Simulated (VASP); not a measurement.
# NbTe2 (P1) in VASP: a series of runs

The runs below take NbTe2 through single point, with PBE+D3(BJ).

Program: VASP 6.6.1. These are calculated values, not measurements. Logs are shortened: lines on timing, memory, paths and dates and some standing lists are left out, and cuts for length are marked.

## 1. The crystal as given

The typed cell holds 12 atoms: a = 7.796 Å, b = 6.751 Å, c = 7.489 Å, α = 90.00°, β = 90.00°, γ = 90.00°.

The cell comes from a database or a generator and needn't be the stable form of this composition.

## 2. Single point, PBE+D3(BJ)

The input, INCAR:

```
ALGO = Fast
EDIFF = 1E-6
ENCUT = 520
GGA = PE
ISIF = 2
ISMEAR = -1
IVDW = 12
LASPH = True
LCHARG = False
LREAL = False
LWAVE = False
NBANDS = 62
NELM = 100
PREC = Accurate
SIGMA = 0.24
```

The input, KPOINTS:

```
k-points
0
Gamma
  2 2 2
```

The input, POSCAR:

```
NbTe2
1.0
   -3.8978910000     -6.7513460000      0.0000000000
    5.8468370000     -3.3756730000      0.0000000000
    0.0000000000      0.0000000000      7.4891640000
Nb Te
4 8
Direct
    0.7922089124      0.4950786194      0.0110693263
    0.4598483084      0.0069334211     -0.0475353457
    0.2562913720      0.5167231158      0.0181061598
   -0.0643812865     -0.0102023089      0.0191877224
    0.5170091216      0.6286724261      0.7972852511
    0.4836073887      0.2747894097      0.2207856578
    0.2628218467      0.1740686307      0.7159143531
    0.2859378134      0.8636899626      0.2485324130
    0.0388958059      0.6859968239      0.7813689218
   -0.0007809333      0.3378503637      0.2560766462
    0.7224957265      0.1812620379      0.7533818194
    0.7717762310      0.8541027610      0.2496940914
```

Potentials or basis: VASP PAW PBE potentials, release 64 (Nb_sv, Te).

Command:

```console
$ cat potpaw_PBE.64/Nb_sv/POTCAR potpaw_PBE.64/Te/POTCAR > POTCAR
$ mpirun -np 1 vasp_std > vasp.out
```

OUTCAR:

```text
EDIFF = 1E-6
   ENCUT = 520
   GGA = PE
   ISIF = 2
   ISMEAR = -1
   IVDW = 12
   LASPH = True
   LREAL = False
   NELM = 100
   PREC = Accurate
 IVDW          = 12

 ion  position               nearest neighbor table
   1  0.792  0.495  0.011-  10 2.66   5 2.82   9 2.88  11 2.92  12 3.02   6 3.24
   2  0.460  0.007  0.952-   7 2.60   6 2.71   8 2.77  11 2.79   5 2.84
   3  0.256  0.517  0.018-   9 2.71   5 2.73   6 2.85   8 2.92  10 2.94   7 3.24
   4  0.936  0.990  0.019-  12 2.33   9 2.83  11 2.90  10 2.99   8 3.34
   5  0.517  0.629  0.797-   3 2.73   1 2.82   2 2.84  11 3.43
   6  0.484  0.275  0.221-   2 2.71   3 2.85   8 3.18   1 3.24  12 3.63
   7  0.263  0.174  0.716-   2 2.60   3 3.24  11 3.59
   8  0.286  0.864  0.249-   2 2.77   3 2.92   6 3.18   4 3.34
   9  0.039  0.686  0.781-   3 2.71   4 2.83   1 2.88
  10  0.999  0.338  0.256-   1 2.66   3 2.94   4 2.99
  11  0.722  0.181  0.753-   2 2.79   4 2.90   1 2.92   5 3.43   7 3.59
  12  0.772  0.854  0.250-   4 2.33   1 3.02   6 3.63

  LATTYP: Found a simple orthorhombic cell.
 ALAT       =     6.7513458738
 B/A-ratio  =     1.1092845990
 C/A-ratio  =     1.1547005281

  Lattice vectors:

 A1 = (   5.8468370000,  -3.3756730000,   0.0000000000)
 A2 = (   0.0000000000,   0.0000000000,   7.4891640000)
 A3 = (  -3.8978910000,  -6.7513460000,   0.0000000000)

Analysis of symmetry for initial positions (statically):
=====================================================================
 Subroutine PRICEL returns:
 Original cell was already a primitive cell.

 Routine SETGRP: Setting up the symmetry group for a
 simple orthorhombic supercell.

 Subroutine GETGRP returns: Found  1 space group operations
 (whereof  1 operations were pure point group operations)
 out of a pool of  8 trial point group operations.

The static configuration has the point symmetry C_1 .

Analysis of symmetry for dynamics (positions and initial velocities):
=====================================================================
 Subroutine PRICEL returns:
 Original cell was already a primitive cell.

 Routine SETGRP: Setting up the symmetry group for a
 simple orthorhombic supercell.

 Subroutine GETGRP returns: Found  1 space group operations
 (whereof  1 operations were pure point group operations)
 out of a pool of  8 trial point group operations.

The dynamic configuration has the point symmetry C_1 .

 Subroutine INISYM returns: Found  1 space group operations
 (whereof  1 operations are pure point group operations),
 and found     1 'primitive' translations

----------------------------------------------------------------------------------------

                                     Primitive cell

  volume of cell :     394.1699

  direct lattice vectors                    reciprocal lattice vectors
    -3.897891000 -6.751346000  0.000000000    -0.064137243 -0.111088962  0.000000000
     5.846837000 -3.375673000  0.000000000     0.128274487 -0.074059301  0.000000000
     0.000000000  0.000000000  7.489164000     0.000000000  0.000000000  0.133526252

  length of vectors
     7.795782646  6.751345874  7.489164000     0.128274484  0.148118615  0.133526252

  position of ions in fractional coordinates (direct lattice)
     0.792208912  0.495078619  0.011069326
     0.459848308  0.006933421  0.952464654
     0.256291372  0.516723116  0.018106160
     0.935618713  0.989797691  0.019187722
     0.517009122  0.628672426  0.797285251
     0.483607389  0.274789410  0.220785658
     0.262821847  0.174068631  0.715914353
     0.285937813  0.863689963  0.248532413
     0.038895806  0.685996824  0.781368922
     0.999219067  0.337850364  0.256076646
     0.722495727  0.181262038  0.753381819
     0.771776231  0.854102761  0.249694091

  ion indices of the primitive-cell ions
   primitive index   ion index
                 1           1
                 2           2
                 3           3
                 4           4
                 5           5
                 6           6
                 7           7
                 8           8
                 9           9
                10          10
                11          11
                12          12

----------------------------------------------------------------------------------------

 KPOINTS: k-points

Automatic generation of k-mesh.
 Grid dimensions read from file:
 generate k-points for:    2    2    2

 Generating k-lattice:

  Cartesian coordinates                     Fractional coordinates (reciprocal lattice)
    -0.032068622 -0.055544481  0.000000000     0.500000000  0.000000000  0.000000000
     0.064137243 -0.037029651  0.000000000     0.000000000  0.500000000  0.000000000
     0.000000000  0.000000000  0.066763126     0.000000000  0.000000000  0.500000000

  Length of vectors
     0.064137242  0.074059307  0.066763126

  Shift w.r.t. Gamma in fractional coordinates (k-lattice)
     0.000000000  0.000000000  0.000000000

 Subroutine IBZKPT returns following result:
 ===========================================

 Found      8 irreducible k-points:

 Following reciprocal coordinates:
            Coordinates               Weight
  0.000000  0.000000  0.000000      1.000000
  0.500000  0.000000  0.000000      1.000000
  0.000000  0.500000  0.000000      1.000000
  0.500000  0.500000  0.000000      1.000000
  0.000000  0.000000  0.500000      1.000000
  0.500000  0.000000  0.500000      1.000000
  0.000000  0.500000  0.500000      1.000000
  0.500000  0.500000  0.500000      1.000000
   k-points           NKPTS =      8   k-points in BZ     NKDIM =      8   number of bands    NBANDS=     62
   number of dos      NEDOS =    301   number of ions     NIONS =     12
   total plane-waves  NPLWV = 168000
   dimension x,y,z NGX =    60 NGY =   50 NGZ =   56
   dimension x,y,z NGXF=   120 NGYF=  100 NGZF=  112
   ions per type =               4   8
   NGX,Y,Z   is equivalent  to a cutoff of  12.80, 12.31, 12.43 a.u.
   NGXF,Y,Z  is equivalent  to a cutoff of  25.59, 24.62, 24.86 a.u.
 SYSTEM =  unknown system
   PREC   = accura    normal or accurate (medium, high low for compatibility)
   ISTART =      0    job   : 0-new  1-cont  2-samecut
   ICHARG =      2    charge: 1-file 2-atom 10-const
   ISPIN  =      1    spin polarized calculation?
[... 21 lines left out ...]
   EFERMI_NEDOS =   21; number of points for ismear=-14 and -15
   IALGO  =     68    algorithm
   IMIX   =      4    mixing-type and parameters
     AMIX     =   0.40;   BMIX     =  1.00
     AMIX_MAG =   1.60;   BMIX_MAG =  1.00
  volume/ion in A,a.u.               =      32.85       221.67
  Fermi-wavevector in a.u.,A,eV,Ry     =   1.036367  1.958450 14.613434  1.074057
  Thomas-Fermi vector in A             =   2.170755
   LORBIT       =      0    0 simple, 1 ext, 2 COOP (PROOUT), +10 PAW based schemes
   GGA     = PE    functional components
   LHFCALC =     F    Hartree Fock is set to
   AEXX    =    0.0000 exact exchange contribution
   IVDW    =    12    specifies the selected vdW correction
   LEPSILON=     F    determine dielectric tensor
   LRPA    =     F    only Hartree local field effects (RPA)
 non-spin polarized calculation
 RMM-DIIS sequential band-by-band and
  energy-cutoff  :      520.00
  volume of cell :      394.17
 maximum number of plane-waves:     10640
 NGX is ok and might be reduce to    60
   NGX = 29   NGY = 25   NGZ = 27

 number of electron     100.0000000 magnetization

 Free energy of the ion-electron system (eV)
  ---------------------------------------------------
  ext. energy  EPLUGINS =         0.00000000
  ---------------------------------------------------
  free energy    TOTEN  =       -68.33285053 eV

  energy without entropy =      -66.71142251  energy(sigma->0) =      -67.52213652

 E-fermi :   5.6191     XC(G=0):  -9.0304

 val. band max:        5.6027907633   @ k =   0.0000   0.5000   0.5000
 cond. band min:       5.7143636477   @ k =   0.5000   0.0000   0.5000
 fundamental gap:      0.1115728844
 Fermi energy:         5.6191495028

 k-point     1 :       0.0000    0.0000    0.0000
  band No.  band energies     occupation
      1     -49.9583      2.00000
      2     -49.9156      2.00000
      3     -49.8660      2.00000
      4     -49.8549      2.00000
      5     -26.1222      2.00000
      6     -26.0695      2.00000
[... 54 lines left out ...]
     61       7.3956      0.00122
     62       7.7559      0.00027

 k-point     2 :       0.5000    0.0000    0.0000
  band No.  band energies     occupation
      1     -49.9583      2.00000
      2     -49.9156      2.00000
      3     -49.8660      2.00000
      4     -49.8549      2.00000
      5     -26.1200      2.00000
      6     -26.0696      2.00000
[... 54 lines left out ...]
     61       7.4115      0.00114
     62       7.5865      0.00055

 k-point     3 :       0.0000    0.5000    0.0000
  band No.  band energies     occupation
      1     -49.9582      2.00000
      2     -49.9157      2.00000
      3     -49.8647      2.00000
      4     -49.8562      2.00000
      5     -26.1215      2.00000
      6     -26.0712      2.00000
[... 54 lines left out ...]
     61       7.5142      0.00074
     62       7.7066      0.00033

 k-point     4 :       0.5000    0.5000    0.0000
  band No.  band energies     occupation
      1     -49.9582      2.00000
      2     -49.9157      2.00000
      3     -49.8647      2.00000
      4     -49.8562      2.00000
      5     -26.1189      2.00000
      6     -26.0623      2.00000
[... 54 lines left out ...]
     61       7.5766      0.00057
     62       7.7967      0.00023

 k-point     5 :       0.0000    0.0000    0.5000
  band No.  band energies     occupation
      1     -49.9583      2.00000
      2     -49.9156      2.00000
      3     -49.8660      2.00000
      4     -49.8549      2.00000
      5     -26.1222      2.00000
      6     -26.0695      2.00000
[... 54 lines left out ...]
     61       7.4748      0.00088
     62       7.6213      0.00048

 k-point     6 :       0.5000    0.0000    0.5000
  band No.  band energies     occupation
      1     -49.9583      2.00000
      2     -49.9156      2.00000
      3     -49.8660      2.00000
      4     -49.8549      2.00000
      5     -26.1200      2.00000
      6     -26.0696      2.00000
[... 54 lines left out ...]
     61       7.4478      0.00098
     62       7.6672      0.00039

 k-point     7 :       0.0000    0.5000    0.5000
  band No.  band energies     occupation
      1     -49.9582      2.00000
      2     -49.9157      2.00000
      3     -49.8647      2.00000
      4     -49.8562      2.00000
      5     -26.1215      2.00000
      6     -26.0712      2.00000
[... 54 lines left out ...]
     61       7.5674      0.00060
     62       7.6392      0.00044

 k-point     8 :       0.5000    0.5000    0.5000
  band No.  band energies     occupation
      1     -49.9582      2.00000
      2     -49.9157      2.00000
      3     -49.8647      2.00000
      4     -49.8562      2.00000
      5     -26.1189      2.00000
      6     -26.0623      2.00000
[... 54 lines left out ...]
     61       7.4685      0.00090
     62       7.6508      0.00042

------------------------ aborting loop because EDIFF is reached ----------------------------------------

 Edisp (eV)   -5.16384

 E8    (eV) :    -2.4201

  FORCE on cell =-STRESS in cart. coord.  units (eV):
  Direction    XX          YY          ZZ          XY          YZ          ZX
  --------------------------------------------------------------------------------------
  -------------------------------------------------------------------------------------
  Total     -10.41181    -6.11298    -0.52538     1.12682     7.06574    -3.10343
  in kB     -42.32075   -24.84734    -2.13551     4.58017    28.72002   -12.61447
  external pressure =      -23.10 kB  Pullay stress =        0.00 kB

 VOLUME and BASIS-vectors are now :
 -----------------------------------------------------------------------------
  energy-cutoff  :      520.00
  volume of cell :      394.17
      direct lattice vectors                 reciprocal lattice vectors
    -3.897891000 -6.751346000  0.000000000    -0.064137243 -0.111088962  0.000000000
     5.846837000 -3.375673000  0.000000000     0.128274487 -0.074059301  0.000000000
     0.000000000  0.000000000  7.489164000     0.000000000  0.000000000  0.133526252

 POSITION                                       TOTAL-FORCE (eV/Angst)
 -----------------------------------------------------------------------------------
     -0.19330     -7.01970      0.08290        -0.053726      0.013535     -0.425478
     -1.75190     -3.12800      7.13316        -0.632023      0.172619      0.083523
      2.02220     -3.47460      0.13560         0.209058     -0.134804      0.883887
      2.14025     -9.65792      0.14370         0.165831     -4.707295     -3.872741
      1.66050     -5.61270      5.97100         0.646761     -0.569254     -0.580821
     -0.27840     -4.19260      1.65350         1.113327     -1.377279      0.222445
     -0.00670     -2.36200      5.36160         0.692226      0.559991      0.567890
      3.93530     -4.84600      1.86130        -0.535743      1.635843     -0.458710
      3.85930     -2.57830      5.85180         0.552109      1.149274     -0.417858
     -1.91949     -7.88655      1.91780        -0.622558     -0.023861     -0.061635
     -1.75640     -5.48970      5.64220        -0.857911     -0.876987      0.588748
      1.98550     -8.09370      1.87000        -0.677350      4.158217      3.470751
 -----------------------------------------------------------------------------------
    total drift:                               -0.000340      0.001199      0.001098

  FREE ENERGIE OF THE ION-ELECTRON SYSTEM (eV)
  ---------------------------------------------------
  free  energy   TOTEN  =       -73.4966863366 eV

  energy  without entropy=      -71.8752583137  energy(sigma->0) =      -72.68597233
```

It took 9.3 min on 1 thread of Intel Xeon 6975P-C (Granite Rapids), shared host; peak memory 0.48 GiB.

Results:

- Free energy: -73.4967 eV
- Pressure: -2.3 GPa
- Largest force: 6.098 eV/Å
- Band gap on the k mesh: none (metal or under the smearing width)
- Dispersion energy per atom: -0.430 eV

Forces in eV/Å, atoms in the order of the input:
```
Nb  -0.054  0.014 -0.425
Nb  -0.632  0.173  0.084
Nb   0.209 -0.135  0.884
Nb   0.166 -4.707 -3.873
Te   0.647 -0.569 -0.581
Te   1.113 -1.377  0.222
Te   0.692  0.560  0.568
Te  -0.536  1.636 -0.459
Te   0.552  1.149 -0.418
Te  -0.623 -0.024 -0.062
Te  -0.858 -0.877  0.589
Te  -0.677  4.158  3.471
```

Stress tensor (GPa, compression positive):
```
-4.23  0.46 -1.26
 0.46 -2.48  2.87
-1.26  2.87 -0.21
```

Levels at points of the mesh, in eV from the Fermi level:
| k point | band 46 | band 47 | band 48 | band 49 | band 50 | band 51 | band 52 | band 53 | band 54 | band 55 |
| --- | --- | --- | --- | --- | --- | --- | --- | --- | --- | --- |
| (0.00, 0.00, 0.00) | -1.05 | -0.86 | -0.28 | -0.06 | -0.04 | 0.15 | 0.32 | 0.64 | 0.80 | 1.14 |
| (0.50, 0.00, 0.00) | -1.25 | -1.04 | -0.78 | -0.15 | -0.02 | 0.29 | 0.47 | 0.72 | 0.76 | 0.91 |
| (0.00, 0.50, 0.00) | -1.13 | -0.95 | -0.71 | -0.52 | -0.32 | -0.07 | 0.23 | 0.47 | 0.76 | 1.10 |
| (0.50, 0.50, 0.00) | -1.46 | -1.23 | -0.92 | -0.25 | -0.13 | -0.02 | 0.27 | 0.53 | 0.76 | 0.90 |
| (0.00, 0.00, 0.50) | -1.29 | -0.86 | -0.30 | -0.15 | 0.10 | 0.18 | 0.27 | 0.55 | 0.70 | 0.97 |
| (0.50, 0.00, 0.50) | -1.58 | -1.24 | -0.90 | -0.04 | 0.10 | 0.19 | 0.46 | 0.58 | 0.78 | 0.99 |
| (0.00, 0.50, 0.50) | -1.09 | -1.04 | -0.75 | -0.60 | -0.35 | -0.02 | 0.31 | 0.59 | 0.79 | 1.06 |
| (0.50, 0.50, 0.50) | -1.41 | -1.28 | -0.91 | -0.30 | -0.21 | -0.02 | 0.33 | 0.47 | 0.74 | 0.95 |

Caveat: the k mesh is coarse (spacing up to 0.47 Å⁻¹), so the values aren't converged; pairwise dispersion overbinds metals, which lowers pressure and volume; forces of over 1 eV/Å show positions far from the minimum, so gaps and moduli don't describe the material at rest. The run has no spin-orbit coupling, so splittings on Te are missing.

## 3. Single point, PBE+D3(BJ)

The input, INCAR:

```
SYSTEM = NbTe2
PREC = Accurate
ENCUT = 520
EDIFF = 1E-6
ISMEAR = -1
SIGMA = 0.24
LREAL = .FALSE.
LASPH = .TRUE.
NELM = 100
ALGO = Fast
ISIF = 2
LWAVE = .FALSE.
LCHARG = .TRUE.
GGA = PE
IVDW = 12
LELF = .TRUE.
LVHAR = .TRUE.
NBANDS = 62
```

The input, KPOINTS:

```
regular mesh
0
G
  2 2 2
  0 0 0
```

The input, POSCAR:

```
NbTe2
1.0
   -3.8978910000     -6.7513460000      0.0000000000
    5.8468370000     -3.3756730000      0.0000000000
    0.0000000000      0.0000000000      7.4891640000
Nb Te
4 8
Direct
    0.7832728632      0.4791500505      0.0096940059
    0.4253976205      0.0096554011     -0.0559875575
    0.2821971677      0.5530124750      0.0396305916
   -0.0712789596      0.0064072908      0.0099744110
    0.4968182112      0.6370013794      0.7862559826
    0.5234447845      0.3196823709      0.2132414245
    0.2751535520      0.1808359895      0.6728521368
    0.2879077961      0.8685778665      0.2591611026
    0.0535666672      0.7178577118      0.8053902946
   -0.0102597868      0.3021819266      0.2682141825
    0.7383230643      0.1389131983      0.7728900048
    0.7308081689      0.8181364701      0.2803383662
```

Potentials or basis: VASP PAW PBE potentials, release 64 (Nb_sv, Te).

Command:

```console
$ cat potpaw_PBE.64/Nb_sv/POTCAR potpaw_PBE.64/Te/POTCAR > POTCAR
$ mpirun -np 1 vasp_std > vasp.out
```

It took 8.5 min on 1 thread of Intel Xeon 6975P-C (Granite Rapids), shared host; peak memory 0.5 GiB.

It converged, with:

| Item | Value |
| --- | --- |
| Free energy | -72.9673 eV |
| Pressure | -3.0 GPa |
| Largest force | 4.161 eV/Å |
| Band gap on the k mesh | none (metal or under the smearing width) |
| Dispersion energy per atom | -0.429 eV |

Forces in eV/Å, atoms in the order of the input:
```
Nb   0.396 -0.692  0.140
Nb  -0.581 -0.773  0.589
Nb   0.186  0.996  0.977
Nb  -1.700 -0.708  3.732
Te  -0.361 -1.518 -1.000
Te   0.029  0.949  0.181
Te   0.420  0.300  0.862
Te   0.068  0.732  0.005
Te  -0.283  1.433 -0.965
Te   0.206 -0.718 -0.932
Te   1.984  0.581 -1.978
Te  -0.365 -0.582 -1.611
```

Stress tensor (GPa, compression positive):
```
-2.64  1.53 -1.37
 1.53 -4.36 -0.43
-1.37 -0.43 -1.91
```

Levels at points of the mesh, in eV from the Fermi level:
```csv
k point,band 46,band 47,band 48,band 49,band 50,band 51,band 52,band 53,band 54,band 55
"(0.00, 0.00, 0.00)",-0.84,-0.54,-0.43,-0.34,-0.05,0.30,0.41,0.63,0.76,1.10
"(0.50, 0.00, 0.00)",-1.15,-0.98,-0.90,-0.34,-0.03,0.21,0.47,0.57,0.81,0.88
"(0.00, 0.50, 0.00)",-0.98,-0.84,-0.54,-0.41,-0.21,0.03,0.19,0.48,0.75,1.01
"(0.50, 0.50, 0.00)",-1.22,-0.95,-0.91,-0.31,-0.11,0.17,0.25,0.45,0.60,0.74
"(0.00, 0.00, 0.50)",-0.95,-0.68,-0.43,-0.38,0.00,0.27,0.30,0.62,0.82,1.03
"(0.50, 0.00, 0.50)",-1.25,-1.19,-0.83,-0.22,0.01,0.22,0.45,0.68,0.74,0.83
"(0.00, 0.50, 0.50)",-0.99,-0.87,-0.66,-0.42,-0.24,0.03,0.29,0.61,0.75,1.04
"(0.50, 0.50, 0.50)",-1.27,-0.98,-0.87,-0.29,-0.20,0.13,0.41,0.50,0.59,0.88
```

Caveat: the k mesh is coarse (spacing up to 0.47 Å⁻¹), so the values aren't converged; pairwise dispersion overbinds metals, which lowers pressure and volume; forces of over 1 eV/Å show positions far from the minimum, so gaps and moduli don't describe the material at rest.
